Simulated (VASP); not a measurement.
# TaO2 (P4_2/mnm) in VASP: notebook

The runs below take TaO2 through single point, with PBEsol.

Everything below comes from runs of VASP 6.6.1. Logs are shortened: lines on timing, memory, paths and dates and some standing lists are left out, and cuts for length are marked.

### 1 The cell of the first run

It takes space group P4_2/mnm (No. 136, tetragonal). Conventional cell: a = 4.700 Å, b = 4.700 Å, c = 2.909 Å, α = 90.00°, β = 90.00°, γ = 90.00°. Within 2.5 Å of Ta (site symmetry mmm) lie 6 O at 1.90 to 2.03 Å. O (site symmetry m2m) has 3 Ta at 1.90 to 2.03 Å within 2.5 Å.

### 2 Single point, PBEsol (volume 10.707 Å^3 an atom, c/a of the conventional cell 0.6189)

The input, INCAR:

```
SYSTEM = TaO2
ALGO = Normal ; EDIFF = 1E-6
ENCUT = 520 ; GGA = PS
ISIF = 2 ; ISMEAR = 0
LASPH = .TRUE. ; LCHARG = .TRUE.
LELF = .TRUE. ; LREAL = .FALSE.
LVHAR = .TRUE. ; LWAVE = .FALSE.
NBANDS = 32 ; NELM = 80
PREC = Accurate ; SIGMA = 0.15
```

The input, KPOINTS:

```
k-points
0
G
  10 10 16
  0 0 0
```

The input, POSCAR:

```
TaO2
1.0
    4.6996572987      0.0000000000      0.0000000000
    0.0000000000      4.6996572987      0.0000000000
    0.0000000000      0.0000000000      2.9086179021
Ta O
2 4
Direct
    0.0000000000      0.0000000000      0.5000000000
    0.5000000000      0.5000000000      0.0000000000
    0.7134820449      0.2865179551      0.5000000000
    0.2865179551      0.7134820449      0.5000000000
    0.2134820449      0.2134820449      0.0000000000
    0.7865179551      0.7865179551      0.0000000000
```

Potentials or basis: VASP PAW PBE potentials, release 64 (Ta_pv, O).

Started as:

```console
cat potpaw_PBE.64/Ta_pv/POTCAR potpaw_PBE.64/O/POTCAR > POTCAR
mpirun -np 1 vasp_std > vasp.out
```

OUTCAR:

```text
SYSTEM = TaO2
   EDIFF = 1E-6
   ENCUT = 520
   GGA = PS
   ISIF = 2
   ISMEAR = 0
   LASPH = .TRUE.
   LREAL = .FALSE.
   NELM = 80
   PREC = Accurate

 ion  position               nearest neighbor table
   1  0.000  0.000  0.500-   3 1.90   4 1.90   5 2.03   6 2.03   5 2.03   6 2.03
   2  0.500  0.500  0.000-   5 1.90   6 1.90   3 2.03   4 2.03   3 2.03   4 2.03
   3  0.713  0.287  0.500-   1 1.90   2 2.03   2 2.03
   4  0.287  0.713  0.500-   1 1.90   2 2.03   2 2.03
   5  0.213  0.213  0.000-   2 1.90   1 2.03   1 2.03
   6  0.787  0.787  0.000-   2 1.90   1 2.03   1 2.03

  LATTYP: Found a simple tetragonal cell.
 ALAT       =     4.6996572987
 C/A-ratio  =     0.6189000000

  Lattice vectors:

 A1 = (   4.6996572987,   0.0000000000,   0.0000000000)
 A2 = (   0.0000000000,   4.6996572987,   0.0000000000)
 A3 = (   0.0000000000,   0.0000000000,   2.9086179021)

Analysis of symmetry for initial positions (statically):
=====================================================================
 Subroutine PRICEL returns:
 Original cell was already a primitive cell.

 Routine SETGRP: Setting up the symmetry group for a
 simple tetragonal supercell.

 Subroutine GETGRP returns: Found 16 space group operations
 (whereof  8 operations were pure point group operations)
 out of a pool of 16 trial point group operations.

The static configuration has the point symmetry D_2h.
 The point group associated with its full space group is D_4h.

Analysis of symmetry for dynamics (positions and initial velocities):
=====================================================================
 Subroutine PRICEL returns:
 Original cell was already a primitive cell.

 Routine SETGRP: Setting up the symmetry group for a
 simple tetragonal supercell.

 Subroutine GETGRP returns: Found 16 space group operations
 (whereof  8 operations were pure point group operations)
 out of a pool of 16 trial point group operations.

The dynamic configuration has the point symmetry D_2h.
 The point group associated with its full space group is D_4h.

 Subroutine INISYM returns: Found 16 space group operations
 (whereof  8 operations are pure point group operations),
 and found     1 'primitive' translations

----------------------------------------------------------------------------------------

                                     Primitive cell

  volume of cell :      64.2420

  direct lattice vectors                    reciprocal lattice vectors
     4.699657299  0.000000000  0.000000000     0.212781472  0.000000000  0.000000000
     0.000000000  4.699657299  0.000000000     0.000000000  0.212781472  0.000000000
     0.000000000  0.000000000  2.908617902     0.000000000  0.000000000  0.343805902

  length of vectors
     4.699657299  4.699657299  2.908617902     0.212781472  0.212781472  0.343805902

  position of ions in fractional coordinates (direct lattice)
     0.000000000  0.000000000  0.500000000
     0.500000000  0.500000000  0.000000000
     0.713482045  0.286517955  0.500000000
     0.286517955  0.713482045  0.500000000
     0.213482045  0.213482045  0.000000000
     0.786517955  0.786517955  0.000000000

  ion indices of the primitive-cell ions
   primitive index   ion index
                 1           1
                 2           2
                 3           3
                 4           4
                 5           5
                 6           6

----------------------------------------------------------------------------------------

 KPOINTS: k-points

Automatic generation of k-mesh.
 Grid dimensions read from file:
 generate k-points for:   10   10   16

 Generating k-lattice:

  Cartesian coordinates                     Fractional coordinates (reciprocal lattice)
     0.021278147  0.000000000  0.000000000     0.100000000  0.000000000  0.000000000
     0.000000000  0.021278147  0.000000000     0.000000000  0.100000000  0.000000000
     0.000000000  0.000000000  0.021487869     0.000000000  0.000000000  0.062500000

  Length of vectors
     0.021278147  0.021278147  0.021487869

  Shift w.r.t. Gamma in fractional coordinates (k-lattice)
     0.000000000  0.000000000  0.000000000

 Subroutine IBZKPT returns following result:
 ===========================================

 Found    189 irreducible k-points:

 Following reciprocal coordinates:
            Coordinates               Weight
  0.000000  0.000000  0.000000      1.000000
  0.100000  0.000000  0.000000      4.000000
  0.200000  0.000000  0.000000      4.000000
  0.300000  0.000000  0.000000      4.000000
  0.400000  0.000000  0.000000      4.000000
  0.500000  0.000000  0.000000      2.000000
[... 16 lines left out ...]
  0.100000  0.000000  0.062500      8.000000
  0.200000  0.000000  0.062500      8.000000
 [... further k-points ...]
   k-points           NKPTS =    189   k-points in BZ     NKDIM =    189   number of bands    NBANDS=     32
   number of dos      NEDOS =    301   number of ions     NIONS =      6
   total plane-waves  NPLWV =  31104
   dimension x,y,z NGX =    36 NGY =   36 NGZ =   24
   dimension x,y,z NGXF=    72 NGYF=   72 NGZF=   48
   ions per type =               2   4
   NGX,Y,Z   is equivalent  to a cutoff of  12.73, 12.73, 13.72 a.u.
   NGXF,Y,Z  is equivalent  to a cutoff of  25.47, 25.47, 27.44 a.u.
 SYSTEM =  TaO2
   PREC   = accura    normal or accurate (medium, high low for compatibility)
   ISTART =      0    job   : 0-new  1-cont  2-samecut
   ICHARG =      2    charge: 1-file 2-atom 10-const
   ISPIN  =      1    spin polarized calculation?
   LNONCOLLINEAR =      F non collinear calculations
   LSORBIT =      F    spin-orbit coupling
   LASPH  =      T    aspherical Exc in radial PAW
   ENCUT  =  520.0 eV  38.22 Ry    6.18 a.u.   8.74  8.74  5.41*2*pi/ulx,y,z
   NELM   =     80;   NELMIN=  2; NELMDL= -5     # of ELM steps
   EDIFF  = 0.1E-05   stopping-criterion for ELM
   LREAL  =      F    real-space projection
   EDIFFG = 0.1E-04   stopping-criterion for IOM
   NSW    =      0    number of steps for IOM
   IBRION =     -1    ionic relax: 0-MD 1-quasi-New 2-CG
   NFREE  =      0    steps in history (QN), initial steepest desc. (CG)
   ISIF   =      2    stress and relaxation
   ISYM   =      2    0-nonsym 1-usesym 2-fastsym
   POTIM  = 0.5000    time-step for ionic-motion
   TEBEG  =    0.0;   TEEND  =   0.0 temperature during run
   PSTRESS=    0.0 pullay stress
   NELECT =      46.0000    total number of electrons
   NUPDOWN=      -1.0000    fix difference up-down
   EMIN   =  10.00;   EMAX   =-10.00  energy-range for DOS
   EFERMI =   0.00;   METHOD = LEGACY
   ISMEAR =     0;   SIGMA  =   0.15  broadening in eV -4-tet -1-fermi 0-gaus
   EFERMI_NEDOS =   21; number of points for ismear=-14 and -15
   IALGO  =     38    algorithm
   IMIX   =      4    mixing-type and parameters
     AMIX     =   0.40;   BMIX     =  1.00
     AMIX_MAG =   1.60;   BMIX_MAG =  1.00
  volume/ion in A,a.u.               =      10.71        72.25
  Fermi-wavevector in a.u.,A,eV,Ry     =   1.464607  2.767706 29.185497  2.145074
  Thomas-Fermi vector in A             =   2.580563
   LORBIT       =      0    0 simple, 1 ext, 2 COOP (PROOUT), +10 PAW based schemes
   GGA     = PS    functional components
   LHFCALC =     F    Hartree Fock is set to
   AEXX    =    0.0000 exact exchange contribution
   IVDW    =     0    specifies the selected vdW correction
   LEPSILON=     F    determine dielectric tensor
   LRPA    =     F    only Hartree local field effects (RPA)
 non-spin polarized calculation
 Gauss-broadening in eV      SIGMA  =   0.15
  energy-cutoff  :      520.00
  volume of cell :       64.24
 maximum number of plane-waves:      1763
 NGX is ok and might be reduce to    36
   NGX = 17   NGY = 17   NGZ = 11

 number of electron      45.9999984 magnetization

 Free energy of the ion-electron system (eV)
  ---------------------------------------------------
  ext. energy  EPLUGINS =         0.00000000
  ---------------------------------------------------
  free energy    TOTEN  =       -61.04223442 eV

  energy without entropy =      -61.01422072  energy(sigma->0) =      -61.02822757

 E-fermi :   6.8715     XC(G=0): -12.2060

 val. band max:        6.8679282822   @ k =   0.2000   0.2000   0.3125
 cond. band min:       6.8724768798   @ k =   0.5000   0.3000   0.1875
 fundamental gap:      0.0045485976
 Fermi energy:         6.8714576021

 k-point     1 :       0.0000    0.0000    0.0000
  band No.  band energies     occupation
      1     -29.8567      2.00000
      2     -29.8567      2.00000
      3     -29.3783      2.00000
      4     -29.3783      2.00000
      5     -29.1363      2.00000
      6     -29.0759      2.00000
[... 24 lines left out ...]
     31      13.6728      0.00000
     32      13.6728      0.00000

 k-point     2 :       0.1000    0.0000    0.0000
  band No.  band energies     occupation
      1     -29.8525      2.00000
      2     -29.8521      2.00000
      3     -29.3841      2.00000
      4     -29.3836      2.00000
      5     -29.1348      2.00000
      6     -29.0774      2.00000
[... 24 lines left out ...]
     31      13.5720      0.00000
     32      13.5893      0.00000

 k-point     3 :       0.2000    0.0000    0.0000
  band No.  band energies     occupation
      1     -29.8410      2.00000
      2     -29.8397      2.00000
      3     -29.3996      2.00000
      4     -29.3981      2.00000
      5     -29.1305      2.00000
      6     -29.0817      2.00000
[... 24 lines left out ...]
     31      13.3008      0.00000
     32      13.3571      0.00000

 k-point     4 :       0.3000    0.0000    0.0000
  band No.  band energies     occupation
      1     -29.8253      2.00000
      2     -29.8234      2.00000
      3     -29.4196      2.00000
      4     -29.4174      2.00000
      5     -29.1238      2.00000
      6     -29.0884      2.00000
[... 654 lines left out ...]
     31      13.5793      0.00000
     32      13.5793      0.00000

 k-point    23 :       0.1000    0.0000    0.0625
  band No.  band energies     occupation
      1     -29.8473      2.00000
      2     -29.8469      2.00000
      3     -29.3787      2.00000
      4     -29.3781      2.00000
      5     -29.1712      2.00000
      6     -29.1156      2.00000
[... 24 lines left out ...]
     31      13.4885      0.00000
     32      13.4929      0.00000

 k-point    24 :       0.2000    0.0000    0.0625
  band No.  band energies     occupation
      1     -29.8365      2.00000
      2     -29.8351      2.00000
      3     -29.3939      2.00000
      4     -29.3921      2.00000
      5     -29.1668      2.00000
      6     -29.1193      2.00000
[... 24 lines left out ...]
     31      13.2345      0.00000
     32      13.2456      0.00000

 [... further k-points ...]

------------------------ aborting loop because EDIFF is reached ----------------------------------------

  FORCE on cell =-STRESS in cart. coord.  units (eV):
  Direction    XX          YY          ZZ          XY          YZ          ZX
  --------------------------------------------------------------------------------------
  -------------------------------------------------------------------------------------
  Total       15.1675995     15.1675995      5.6769552     -0.0000000      0.0000000      0.0000000
  in kB      378.2756456    378.2756456    141.5816599     -0.0000000      0.0000000      0.0000000
  external PRESSURE =     299.3776504 kB  Pullay stress =       0.0000000 kB

 VOLUME and BASIS-vectors are now :
 -----------------------------------------------------------------------------
  energy-cutoff  :      520.00
  volume of cell :       64.24
      direct lattice vectors                 reciprocal lattice vectors
     4.699657299  0.000000000  0.000000000     0.212781472  0.000000000  0.000000000
     0.000000000  4.699657299  0.000000000     0.000000000  0.212781472  0.000000000
     0.000000000  0.000000000  2.908617902     0.000000000  0.000000000  0.343805902

 POSITION                                       TOTAL-FORCE (eV/Angst)
 -----------------------------------------------------------------------------------
      0.00000      0.00000      1.45431         0.000000      0.000000     -0.000000
      2.34983      2.34983      0.00000         0.000000      0.000000     -0.000000
      3.35312      1.34654      1.45431        -0.776850      0.776850     -0.000000
      1.34654      3.35312      1.45431         0.776850     -0.776850     -0.000000
      1.00329      1.00329      0.00000        -0.776850     -0.776850     -0.000000
      3.69636      3.69636      0.00000         0.776850      0.776850      0.000000
 -----------------------------------------------------------------------------------
    total drift:                                0.000000     -0.000000      0.000000

  FREE ENERGIE OF THE ION-ELECTRON SYSTEM (eV)
  ---------------------------------------------------
  free  energy   TOTEN  =       -61.0422344215 eV

  energy  without entropy=      -61.0142207243  energy(sigma->0) =      -61.02822757
```

It took 2.9 min on 1 thread of Intel Xeon Platinum 8488C (Sapphire Rapids), shared host; peak memory 0.39 GiB.

What came out:

```
Free energy            : -61.0422 eV
Pressure               : 29.9 GPa
Largest force          : 1.099 eV/Å
Band gap on the k mesh : zero (band 23 reaches 8.36 eV, above the bottom of band 24 at 5.42 eV)
```

Forces on the atoms (eV/Å):
```
Ta   0.000  0.000  0.000
Ta   0.000  0.000  0.000
O   -0.777  0.777  0.000
O    0.777 -0.777  0.000
O   -0.777 -0.777  0.000
O    0.777  0.777  0.000
```

Caveat: the PAW data sets were made with another functional, which shifts forces and pressure a little; spin-orbit coupling is left out, which moves the levels of the heavy elements.

[end of part 1 of 2]
